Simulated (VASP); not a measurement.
# Ti3Cl in VASP: single point with PBE

Aim: the single point of Ti3Cl with PBE.

Everything below comes from runs of VASP 6.6.1. Logs are shortened: lines on timing, memory, paths and dates and some standing lists are left out, and cuts for length are marked.

### 1 The cell of the first run

The cell holds a slab with vacuum, 4 atoms: a = 2.819 Å, b = 2.819 Å, c = 19.826 Å, α = 90.00°, β = 90.00°, γ = 109.47°.

### 2 Single point, PBE

The input, INCAR:

```
PREC     = Accurate       # precision mode
ENCUT    = 400            # plane-wave cutoff, eV
EDIFF    = 1E-6           # SCF threshold, eV
ISMEAR   = 0              # smearing method
SIGMA    = 0.1            # smearing width, eV
LREAL    = False          # projectors in reciprocal space
LASPH    = True           # aspherical terms in the spheres
NELM     = 120            # most SCF steps
ALGO     = Normal         # electronic algorithm
ISIF     = 2              # what is computed and relaxed
LWAVE    = False          # write WAVECAR
LCHARG   = True           # write CHGCAR
LDIPOL   = True         
IDIPOL   = 3            
DIPOL    = 0.5 0.5 0.364
GGA      = PE             # functional
LELF     = True           # ELF
LVHAR    = True         
LVACPOTAV= True         
NBANDS   = 30             # bands
GGA_COMPAT= False        
NELMDL   = -8
```

The input, KPOINTS:

```
regular mesh
0
Gamma
  10 10 1
```

The input, POSCAR:

```
Ti3Cl
1.0
    2.8192036097      0.0000000000      0.0000000000
   -0.9397345366      2.6579706532      0.0000000000
    0.0000000000      0.0000000000     19.8263781265
Ti Cl
3 1
Direct
    0.5000000000      0.5000000000      0.2017514230
    0.0000000000      0.0000000000      0.3111714395
    0.5000000000      0.5000000000      0.4199646589
    0.6666666667      1.3333333333      0.5247425286
```

Potentials or basis: VASP PAW PBE potentials, release 64 (Ti_sv, Cl).

Launch:

```
$ cat potpaw_PBE.64/Ti_sv/POTCAR potpaw_PBE.64/Cl/POTCAR > POTCAR
$ mpirun -np 1 vasp_std > vasp.out
```

OUTCAR:

```text
PREC = Accurate
   ENCUT = 400
   EDIFF = 1E-6
   ISMEAR = 0
   LREAL = False
   LASPH = True
   NELM = 120
   ISIF = 2
   GGA = PE
   NELMDL = -8

 ion  position               nearest neighbor table
   1  0.500  0.500  0.202-   2 2.71   2 2.71
   2  0.000  0.000  0.311-   3 2.70   3 2.70   1 2.71   1 2.71
   3  0.500  0.500  0.420-   4 2.21   2 2.70   2 2.70
   4  0.667  0.333  0.525-   3 2.21

  LATTYP: Found a base centered orthorhombic cell.
 ALAT       =     3.2553359258
 B/A-ratio  =     1.4142135624
 C/A-ratio  =     6.0904246376

  Lattice vectors:

 A1 = (   2.8192036097,   0.0000000000,   0.0000000000)
 A2 = (  -0.9397345366,   2.6579706532,   0.0000000000)
 A3 = (   0.0000000000,   0.0000000000,  19.8263781265)

Analysis of symmetry for initial positions (statically):
=====================================================================
 Subroutine PRICEL returns:
 Original cell was already a primitive cell.

 Routine SETGRP: Setting up the symmetry group for a
 base centered orthorhombic supercell.

 Subroutine GETGRP returns: Found  2 space group operations
 (whereof  2 operations were pure point group operations)
 out of a pool of  8 trial point group operations.

The static configuration has the point symmetry C_1h.

Analysis of symmetry for dynamics (positions and initial velocities):
=====================================================================
 Subroutine PRICEL returns:
 Original cell was already a primitive cell.

 Routine SETGRP: Setting up the symmetry group for a
 base centered orthorhombic supercell.

 Subroutine GETGRP returns: Found  2 space group operations
 (whereof  2 operations were pure point group operations)
 out of a pool of  8 trial point group operations.

The dynamic configuration has the point symmetry C_1h.

 Subroutine INISYM returns: Found  2 space group operations
 (whereof  2 operations are pure point group operations),
 and found     1 'primitive' translations

----------------------------------------------------------------------------------------

                                     Primitive cell

  volume of cell :     148.5662

  direct lattice vectors                    reciprocal lattice vectors
     2.819203610  0.000000000  0.000000000     0.354710102  0.125408959  0.000000000
    -0.939734537  2.657970653  0.000000000     0.000000000  0.376226878  0.000000000
     0.000000000  0.000000000 19.826378126     0.000000000  0.000000000  0.050437856

  length of vectors
     2.819203610  2.819203610 19.826378126     0.376226878  0.376226878  0.050437856

  position of ions in fractional coordinates (direct lattice)
[... 78 lines left out ...]
   LNONCOLLINEAR =      F non collinear calculations
   LSORBIT =      F    spin-orbit coupling
   LASPH  =      T    aspherical Exc in radial PAW
   ENCUT  =  400.0 eV  29.40 Ry    5.42 a.u.   4.60  4.60 32.33*2*pi/ulx,y,z
   NELM   =    120;   NELMIN=  2; NELMDL= -8     # of ELM steps
   EDIFF  = 0.1E-05   stopping-criterion for ELM
   LREAL  =      F    real-space projection
[... 7 lines left out ...]
   TEBEG  =    0.0;   TEEND  =   0.0 temperature during run
   PSTRESS=    0.0 pullay stress
   NELECT =      43.0000    total number of electrons
   NUPDOWN=      -1.0000    fix difference up-down
   EMIN   =  10.00;   EMAX   =-10.00  energy-range for DOS
   EFERMI =   0.00;   METHOD = LEGACY
   ISMEAR =     0;   SIGMA  =   0.10  broadening in eV -4-tet -1-fermi 0-gaus
   EFERMI_NEDOS =   21; number of points for ismear=-14 and -15
   IALGO  =     38    algorithm
   IMIX   =      4    mixing-type and parameters
     AMIX     =   0.40;   BMIX     =  1.00
     AMIX_MAG =   1.60;   BMIX_MAG =  1.00
  volume/ion in A,a.u.               =      37.14       250.64
  Fermi-wavevector in a.u.,A,eV,Ry     =   1.082907  2.046397 15.955370  1.172687
  Thomas-Fermi vector in A             =   2.218960
   LORBIT       =      0    0 simple, 1 ext, 2 COOP (PROOUT), +10 PAW based schemes
   GGA     = PE    functional components
   LHFCALC =     F    Hartree Fock is set to
   AEXX    =    0.0000 exact exchange contribution
   IVDW    =     0    specifies the selected vdW correction
   LEPSILON=     F    determine dielectric tensor
   LRPA    =     F    only Hartree local field effects (RPA)
 non-spin polarized calculation
 Gauss-broadening in eV      SIGMA  =   0.10
  energy-cutoff  :      400.00
  volume of cell :      148.57
 maximum number of plane-waves:      2749
   NGX =  9   NGY =  9   NGZ = 65

 dipolmoment           0.000000      0.000000     -0.012932 electrons x Angstroem

 number of electron      43.0000031 magnetization

 dipolmoment           0.000000      0.000000      0.030065 electrons x Angstroem

 Free energy of the ion-electron system (eV)
  ---------------------------------------------------
  ext. energy  EPLUGINS =         0.00000000
  ---------------------------------------------------
  free energy    TOTEN  =       -25.13584698 eV

  energy without entropy =      -25.09648831  energy(sigma->0) =      -25.11616764

 E-fermi :   1.1242     XC(G=0):  -5.8916

 val. band max:        1.1189243799   @ k =   0.1000   0.1000   0.0000
 cond. band min:       1.1398562018   @ k =   0.0000   0.0000   0.0000
 fundamental gap:      0.0209318219
 Fermi energy:         1.1241913727

 k-point     1 :       0.0000    0.0000    0.0000
  band No.  band energies     occupation
      1     -55.7549      2.00000
      2     -55.4801      2.00000
      3     -55.0722      2.00000
      4     -32.2379      2.00000
      5     -31.8643      2.00000
      6     -31.7523      2.00000
[... 781 lines left out ...]
     29       4.2415      0.00000
     30       4.5104      0.00000

 [... further k-points ...]
[... 5 lines left out ...]
  --------------------------------------------------------------------------------------
  -------------------------------------------------------------------------------------
  Total        4.4618850      4.1454069      0.2224905     -0.4475676     -0.8497055      1.2016652
  in kB       48.1181523     44.7051684      2.3993967     -4.8266881     -9.1634499     12.9590762
  external PRESSURE =      31.7409058 kB  Pullay stress =       0.0000000 kB

 VOLUME and BASIS-vectors are now :
 -----------------------------------------------------------------------------
  energy-cutoff  :      400.00
  volume of cell :      148.57
      direct lattice vectors                 reciprocal lattice vectors
     2.819203610  0.000000000  0.000000000     0.354710102  0.125408959  0.000000000
    -0.939734537  2.657970653  0.000000000     0.000000000  0.376226878  0.000000000
     0.000000000  0.000000000 19.826378126     0.000000000  0.000000000  0.050437856

 POSITION                                       TOTAL-FORCE (eV/Angst)
 -----------------------------------------------------------------------------------
      0.93973      1.32899      4.00000        -0.014350      0.010147      0.032280
      0.00000      0.00000      6.16940         0.023327     -0.016495     -0.333059
      0.93973      1.32899      8.32638        -0.582240      0.411706      0.306209
      1.56622      0.88599     10.40374         0.573263     -0.405358     -0.005430
 -----------------------------------------------------------------------------------
    total drift:                               -0.000007      0.000005     -0.000160

  FREE ENERGIE OF THE ION-ELECTRON SYSTEM (eV)
  ---------------------------------------------------
  free  energy   TOTEN  =       -25.1358469797 eV

  energy  without entropy=      -25.0964883100  energy(sigma->0) =      -25.11616764

 vacuum level on the upper side and lower side of the slab         6.108         5.381
```

OSZICAR:

```text
N       E                     dE             d eps       ncg     rms          rms(c)
DAV:   1     0.481314614648E+03    0.48131E+03   -0.20424E+04  2068   0.123E+03
DAV:   2     0.391197587007E+02   -0.44219E+03   -0.42901E+03  2044   0.417E+02
DAV:   3    -0.212047355470E+02   -0.60324E+02   -0.59012E+02  3260   0.135E+02
[... 23 lines left out ...]
DAV:  27    -0.251358284183E+02   -0.27877E-04   -0.33072E-06  1686   0.113E-02    0.601E-03
DAV:  28    -0.251358396851E+02   -0.11267E-04   -0.17462E-06  1414   0.560E-03    0.319E-03
DAV:  29    -0.251358449167E+02   -0.52316E-05   -0.60292E-07  1374   0.316E-03    0.185E-03
DAV:  30    -0.251358467123E+02   -0.17955E-05   -0.38422E-07  1274   0.342E-03    0.658E-04
DAV:  31    -0.251358469797E+02   -0.26739E-06   -0.11826E-07  1128   0.160E-03
   1 F= -.25135847E+02 E0= -.25116168E+02  d E =-.393587E-01
```

stdout:

```text
POSCAR found type information on POSCAR TiCl
 POSCAR found :  2 types and       4 ions
 scaLAPACK will be used
 LDA part: xc-table for (Slater+PW92), standard interpolation
 POSCAR, INCAR and KPOINTS ok, starting setup
 FFT: planning ... GRIDC
 FFT: planning ... GRID_SOFT
 FFT: planning ... GRID
 WAVECAR not read
 entering main loop
 -----------------------------------------------------------------------------
|                                                                             |
|           W    W    AA    RRRRR   N    N  II  N    N   GGGG   !!!           |
|           W    W   A  A   R    R  NN   N  II  NN   N  G    G  !!!           |
|           W    W  A    A  R    R  N N  N  II  N N  N  G       !!!           |
|           W WW W  AAAAAA  RRRRR   N  N N  II  N  N N  G  GGG   !            |
|           WW  WW  A    A  R   R   N   NN  II  N   NN  G    G                |
|           W    W  A    A  R    R  N    N  II  N    N   GGGG   !!!           |
|                                                                             |
|     Did not find any points to average over, which means that no vacuum     |
|     field-free region was found. Please increase the size of  your cell     |
|     in the dimension of the dipole correction to obtain accurate            |
|     workfunction values.                                                    |
|                                                                             |
 -----------------------------------------------------------------------------
```

Run time: 2.6 min. Hardware: 1 thread of Intel Xeon (Emerald Rapids), shared host; peak memory 0.24 GiB.

Results:

* Free energy: -25.1358 eV
* Largest force: 0.776 eV/Å
* Band gap on the k mesh: zero (an odd number of electrons rules out a gap without spin polarisation)

Forces on the atoms (eV/Å):
```
Ti  -0.014  0.010  0.032
Ti   0.023 -0.016 -0.333
Ti  -0.582  0.412  0.306
Cl   0.573 -0.405 -0.005
```

The gap in the log of VASP goes by the Fermi energy; the results here count the filled bands.